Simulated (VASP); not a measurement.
# LuVO4 (I4_1/amd) in VASP: single point with PBEsol

Aim: the single point of LuVO4 with PBEsol.

Program: VASP 6.6.1. These are calculated values, not measurements. Logs are shortened: lines on timing, memory, paths and dates and some standing lists are left out, and cuts for length are marked.

### 1 The cell of the first run

It takes space group I4_1/amd (No. 141, tetragonal). Conventional cell: a = 7.006 Å, b = 7.006 Å, c = 6.176 Å, α = 90.00°, β = 90.00°, γ = 90.00°. Within 3.0 Å of Lu (site symmetry -4m2) lie 8 O at 2.24 to 2.39 Å. V (site symmetry -4m2) has 4 O at 1.71 Å within 2.3 Å. O (site symmetry m) has 1 V at 1.71 Å and 1 Lu at 2.24 Å within 2.3 Å.

### 2 Single point, PBEsol

Input file INCAR:

```
PREC     = Accurate       # precision mode
ENCUT    = 520            # plane-wave cutoff, eV
EDIFF    = 1E-7           # SCF threshold, eV
ISMEAR   = 0              # smearing method
SIGMA    = 0.02           # smearing width, eV
LREAL    = F              # projectors in reciprocal space
LASPH    = T              # aspherical terms in the spheres
NELM     = 100            # most SCF steps
ALGO     = Normal         # electronic algorithm
ISIF     = 2              # what is computed and relaxed
LWAVE    = F              # write WAVECAR
LCHARG   = F              # write CHGCAR
GGA      = PS             # functional
NBANDS   = 74             # bands
```

Input file KPOINTS:

```
Automatic mesh
0
Gamma
  6 6 6
```

Input file POSCAR:

```
LuVO4
1.0
   -3.5029175073      3.5029175073      3.0881146476
    3.5029175073     -3.5029175073      3.0881146476
    3.5029175073      3.5029175073     -3.0881146476
Lu V O
2 2 8
Direct
    0.7500000000      0.2500000000      0.5000000000
    0.0000000000      0.0000000000      0.0000000000
    0.5000000000      0.5000000000      0.0000000000
    0.2500000000      0.7500000000      0.5000000000
    0.5111369628      0.3237313714      0.1874055914
    0.0737313714      0.3863257799      0.3125944086
    0.1363257799      0.3237313714      0.8125944086
    0.0737313714      0.7611369628      0.6874055914
    0.2388630372      0.9262686286      0.3125944086
    0.6762686286      0.4888630372      0.8125944086
    0.6136742201      0.9262686286      0.6874055914
    0.6762686286      0.8636742201      0.1874055914
```

Potentials or basis: VASP PAW PBE potentials, release 64 (Lu, V_sv, O).

Run with:

```
$ cat potpaw_PBE.64/Lu/POTCAR potpaw_PBE.64/V_sv/POTCAR potpaw_PBE.64/O/POTCAR > POTCAR
$ mpirun -np 1 vasp_std > vasp.out
```

OUTCAR:

```text
PREC = Accurate
   ENCUT = 520
   EDIFF = 1E-7
   ISMEAR = 0
   LREAL = F
   LASPH = T
   NELM = 100
   ISIF = 2
   GGA = PS

 ion  position               nearest neighbor table
   1  0.750  0.250  0.500-   7 2.24  12 2.24  10 2.24   5 2.24  11 2.39   6 2.39   8 2.39   9 2.39
                             4 3.09   4 3.09
   2  0.000  0.000  0.000-   6 2.24  11 2.24   9 2.24   8 2.24   7 2.39  12 2.39   5 2.39  10 2.39
                             3 3.09   3 3.09
   3  0.500  0.500  0.000-   5 1.71  10 1.71   7 1.71  12 1.71   2 3.09   2 3.09
   4  0.250  0.750  0.500-   8 1.71   9 1.71   6 1.71  11 1.71   1 3.09   1 3.09
   5  0.511  0.324  0.187-   3 1.71   1 2.24   2 2.39
   6  0.074  0.386  0.313-   4 1.71   2 2.24   1 2.39
   7  0.136  0.324  0.813-   3 1.71   1 2.24   2 2.39
   8  0.074  0.761  0.687-   4 1.71   2 2.24   1 2.39
   9  0.239  0.926  0.313-   4 1.71   2 2.24   1 2.39
  10  0.676  0.489  0.813-   3 1.71   1 2.24   2 2.39
  11  0.614  0.926  0.687-   4 1.71   2 2.24   1 2.39
  12  0.676  0.864  0.187-   3 1.71   1 2.24   2 2.39

  LATTYP: Found a body centered tetragonal cell.
 ALAT       =     7.0058350146
 C/A-ratio  =     0.8815836060

  Lattice vectors:

 A1 = (  -3.5029175073,   3.5029175073,   3.0881146476)
 A2 = (   3.5029175073,  -3.5029175073,   3.0881146476)
 A3 = (   3.5029175073,   3.5029175073,  -3.0881146476)

Analysis of symmetry for initial positions (statically):
=====================================================================
 Subroutine PRICEL returns:
 Original cell was already a primitive cell.

 Routine SETGRP: Setting up the symmetry group for a
 body centered tetragonal supercell.

 Subroutine GETGRP returns: Found 16 space group operations
 (whereof  8 operations were pure point group operations)
 out of a pool of 16 trial point group operations.

The static configuration has the point symmetry D_2d.
 The point group associated with its full space group is D_4h.

Analysis of symmetry for dynamics (positions and initial velocities):
=====================================================================
 Subroutine PRICEL returns:
 Original cell was already a primitive cell.

 Routine SETGRP: Setting up the symmetry group for a
 body centered tetragonal supercell.

 Subroutine GETGRP returns: Found 16 space group operations
 (whereof  8 operations were pure point group operations)
 out of a pool of 16 trial point group operations.

The dynamic configuration has the point symmetry D_2d.
 The point group associated with its full space group is D_4h.

 Subroutine INISYM returns: Found 16 space group operations
 (whereof  8 operations are pure point group operations),
 and found     1 'primitive' translations

----------------------------------------------------------------------------------------

                                     Primitive cell

  volume of cell :     151.5700

  direct lattice vectors                    reciprocal lattice vectors
    -3.502917507  3.502917507  3.088114648     0.000000000  0.142738160  0.161911087
     3.502917507 -3.502917507  3.088114648     0.142738160  0.000000000  0.161911087
     3.502917507  3.502917507 -3.088114648     0.142738160  0.142738160  0.000000000

  length of vectors
     5.837577768  5.837577768  5.837577768     0.215845738  0.215845738  0.201862242

  position of ions in fractional coordinates (direct lattice)
     0.750000000  0.250000000  0.500000000
     0.000000000  0.000000000  0.000000000
     0.500000000  0.500000000  0.000000000
     0.250000000  0.750000000  0.500000000
     0.511136963  0.323731371  0.187405591
     0.073731371  0.386325780  0.312594409
     0.136325780  0.323731371  0.812594409
     0.073731371  0.761136963  0.687405591
     0.238863037  0.926268629  0.312594409
     0.676268629  0.488863037  0.812594409
     0.613674220  0.926268629  0.687405591
     0.676268629  0.863674220  0.187405591

  ion indices of the primitive-cell ions
   primitive index   ion index
                 1           1
                 2           2
                 3           3
                 4           4
                 5           5
                 6           6
                 7           7
                 8           8
                 9           9
                10          10
                11          11
                12          12

----------------------------------------------------------------------------------------

 KPOINTS: Automatic mesh

Automatic generation of k-mesh.
 Grid dimensions read from file:
 generate k-points for:    6    6    6

 Generating k-lattice:

  Cartesian coordinates                     Fractional coordinates (reciprocal lattice)
     0.000000000  0.023789693  0.026985181     0.166666667  0.000000000  0.000000000
     0.023789693  0.000000000  0.026985181     0.000000000  0.166666667  0.000000000
     0.023789693  0.023789693  0.000000000     0.000000000  0.000000000  0.166666667

  Length of vectors
     0.035974290  0.035974290  0.033643707

  Shift w.r.t. Gamma in fractional coordinates (k-lattice)
     0.000000000  0.000000000  0.000000000

 Subroutine IBZKPT returns following result:
 ===========================================

 Found     30 irreducible k-points:

 Following reciprocal coordinates:
            Coordinates               Weight
  0.000000  0.000000  0.000000      1.000000
  0.166667 -0.000000  0.000000      8.000000
  0.333333  0.000000  0.000000      8.000000
  0.500000 -0.000000  0.000000      4.000000
  0.166667  0.166667  0.000000      8.000000
  0.333333  0.166667  0.000000     16.000000
[... 16 lines left out ...]
 -0.333333 -0.333333  0.166667      8.000000
 -0.166667 -0.333333  0.166667      8.000000
 [... further k-points ...]
   k-points           NKPTS =     30   k-points in BZ     NKDIM =     30   number of bands    NBANDS=     74
   number of dos      NEDOS =    301   number of ions     NIONS =     12
   total plane-waves  NPLWV = 110592
   dimension x,y,z NGX =    48 NGY =   48 NGZ =   48
   dimension x,y,z NGXF=    96 NGYF=   96 NGZF=   96
   ions per type =               2   2   8
   NGX,Y,Z   is equivalent  to a cutoff of  13.67, 13.67, 13.67 a.u.
   NGXF,Y,Z  is equivalent  to a cutoff of  27.34, 27.34, 27.34 a.u.
 SYSTEM =  unknown system
   PREC   = accura    normal or accurate (medium, high low for compatibility)
   ISTART =      0    job   : 0-new  1-cont  2-samecut
   ICHARG =      2    charge: 1-file 2-atom 10-const
   ISPIN  =      1    spin polarized calculation?
   LNONCOLLINEAR =      F non collinear calculations
   LSORBIT =      F    spin-orbit coupling
   LASPH  =      T    aspherical Exc in radial PAW
   ENCUT  =  520.0 eV  38.22 Ry    6.18 a.u.  10.85 10.85 10.85*2*pi/ulx,y,z
   NELM   =    100;   NELMIN=  2; NELMDL= -5     # of ELM steps
   EDIFF  = 0.1E-06   stopping-criterion for ELM
   LREAL  =      F    real-space projection
   EDIFFG = 0.1E-05   stopping-criterion for IOM
   NSW    =      0    number of steps for IOM
   IBRION =     -1    ionic relax: 0-MD 1-quasi-New 2-CG
   NFREE  =      0    steps in history (QN), initial steepest desc. (CG)
   ISIF   =      2    stress and relaxation
   ISYM   =      2    0-nonsym 1-usesym 2-fastsym
   POTIM  = 0.5000    time-step for ionic-motion
   TEBEG  =    0.0;   TEEND  =   0.0 temperature during run
   PSTRESS=    0.0 pullay stress
   NELECT =     124.0000    total number of electrons
   NUPDOWN=      -1.0000    fix difference up-down
   EMIN   =  10.00;   EMAX   =-10.00  energy-range for DOS
   EFERMI =   0.00;   METHOD = LEGACY
   ISMEAR =     0;   SIGMA  =   0.02  broadening in eV -4-tet -1-fermi 0-gaus
   EFERMI_NEDOS =   21; number of points for ismear=-14 and -15
   IALGO  =     38    algorithm
   IMIX   =      4    mixing-type and parameters
     AMIX     =   0.40;   BMIX     =  1.00
     AMIX_MAG =   1.60;   BMIX_MAG =  1.00
  volume/ion in A,a.u.               =      12.63        85.24
  Fermi-wavevector in a.u.,A,eV,Ry     =   1.531126  2.893409 31.896783  2.344347
  Thomas-Fermi vector in A             =   2.638514
   LORBIT       =      0    0 simple, 1 ext, 2 COOP (PROOUT), +10 PAW based schemes
   GGA     = PS    functional components
   LHFCALC =     F    Hartree Fock is set to
   AEXX    =    0.0000 exact exchange contribution
   IVDW    =     0    specifies the selected vdW correction
   LEPSILON=     F    determine dielectric tensor
   LRPA    =     F    only Hartree local field effects (RPA)
 non-spin polarized calculation
 Gauss-broadening in eV      SIGMA  =   0.02
  energy-cutoff  :      520.00
  volume of cell :      151.57
 maximum number of plane-waves:      4119
 NGX is ok and might be reduce to    48
   NGX = 21   NGY = 21   NGZ = 21

 number of electron     123.9999995 magnetization

 Free energy of the ion-electron system (eV)
  ---------------------------------------------------
  ext. energy  EPLUGINS =         0.00000000
  ---------------------------------------------------
  free energy    TOTEN  =      -107.06884020 eV

  energy without entropy =     -107.06884020  energy(sigma->0) =     -107.06884020

 E-fermi :   1.2211     XC(G=0): -11.0304

 val. band max:        1.0929872646   @ k =   0.0000   0.0000   0.0000
 cond. band min:       3.9889841685   @ k =   0.0000   0.0000   0.0000
 fundamental gap:      2.8959969040
 Fermi energy:         1.2211311708

 k-point     1 :       0.0000    0.0000    0.0000
  band No.  band energies     occupation
      1     -62.2411      2.00000
      2     -62.2403      2.00000
      3     -51.9019      2.00000
      4     -51.8954      2.00000
      5     -36.4820      2.00000
      6     -36.4818      2.00000
[... 66 lines left out ...]
     73       7.2577      0.00000
     74       8.9483      0.00000

 k-point     2 :       0.1667   -0.0000    0.0000
  band No.  band energies     occupation
      1     -62.2411      2.00000
      2     -62.2404      2.00000
      3     -51.9016      2.00000
      4     -51.8957      2.00000
      5     -36.4817      2.00000
      6     -36.4815      2.00000
[... 1686 lines left out ...]
 k-point    24 :      -0.1667   -0.3333    0.1667
  band No.  band energies     occupation
      1     -62.2410      2.00000
      2     -62.2405      2.00000
      3     -51.9009      2.00000
      4     -51.8966      2.00000
      5     -36.4808      2.00000
      6     -36.4807      2.00000
[... 66 lines left out ...]
     73       8.7606      0.00000
     74       9.0223      0.00000

 [... further k-points ...]
[... 5 lines left out ...]
  --------------------------------------------------------------------------------------
  -------------------------------------------------------------------------------------
  Total        0.9207119      0.9207119      1.1226190      0.0000000      0.0000000      0.0000000
  in kB        9.7324260      9.7324260     11.8666945      0.0000000      0.0000000      0.0000000
  external PRESSURE =      10.4438488 kB  Pullay stress =       0.0000000 kB

 VOLUME and BASIS-vectors are now :
 -----------------------------------------------------------------------------
  energy-cutoff  :      520.00
  volume of cell :      151.57
      direct lattice vectors                 reciprocal lattice vectors
    -3.502917507  3.502917507  3.088114648     0.000000000  0.142738160  0.161911087
     3.502917507 -3.502917507  3.088114648     0.142738160  0.000000000  0.161911087
     3.502917507  3.502917507 -3.088114648     0.142738160  0.142738160  0.000000000

 POSITION                                       TOTAL-FORCE (eV/Angst)
 -----------------------------------------------------------------------------------
     -0.00000      3.50292      1.54406         0.000000     -0.000000     -0.000000
      0.00000      0.00000      0.00000         0.000000     -0.000000     -0.000000
      0.00000      0.00000      3.08811         0.000000     -0.000000     -0.000000
      3.50292     -0.00000      1.54406         0.000000     -0.000000     -0.000000
      0.00000      1.31293      1.99944         0.000000      0.081199     -0.058928
      2.18998      0.00000      0.45538        -0.081199     -0.000000     -0.058928
      3.50292      2.18998     -1.08868         0.000000     -0.081199     -0.058928
      4.81585      0.00000      0.45538         0.081199     -0.000000     -0.058928
      3.50292     -1.31293      2.63273         0.000000     -0.081199      0.058928
      2.18998      3.50292      1.08868        -0.081199     -0.000000      0.058928
      3.50292      1.31293      2.63273         0.000000      0.081199      0.058928
      1.31293     -0.00000      4.17679         0.081199     -0.000000      0.058928
 -----------------------------------------------------------------------------------
    total drift:                                0.000000     -0.000000     -0.000000

  FREE ENERGIE OF THE ION-ELECTRON SYSTEM (eV)
  ---------------------------------------------------
  free  energy   TOTEN  =      -107.0688402037 eV

  energy  without entropy=     -107.0688402037  energy(sigma->0) =     -107.06884020
```

It took 15 min on 1 thread of AMD EPYC 7R43 (Zen 3), shared host; peak memory 0.47 GiB.

Results:

- Free energy: -107.0688 eV
- Pressure: 1.0 GPa
- Largest force: 0.100 eV/Å
- Band gap on the k mesh: 2.90 eV, direct

Forces on the atoms (eV/Å):
```
Lu   0.000  0.000  0.000
Lu   0.000  0.000  0.000
V    0.000  0.000  0.000
V    0.000  0.000  0.000
O    0.000  0.081 -0.059
O   -0.081  0.000 -0.059
O    0.000 -0.081 -0.059
O    0.081  0.000 -0.059
O    0.000 -0.081  0.059
O   -0.081  0.000  0.059
O    0.000  0.081  0.059
O    0.081  0.000  0.059
```

Caveat: the PAW data sets were made with another functional, which shifts forces and pressure a little; spin-orbit coupling is left out, which moves the levels of the heavy elements.
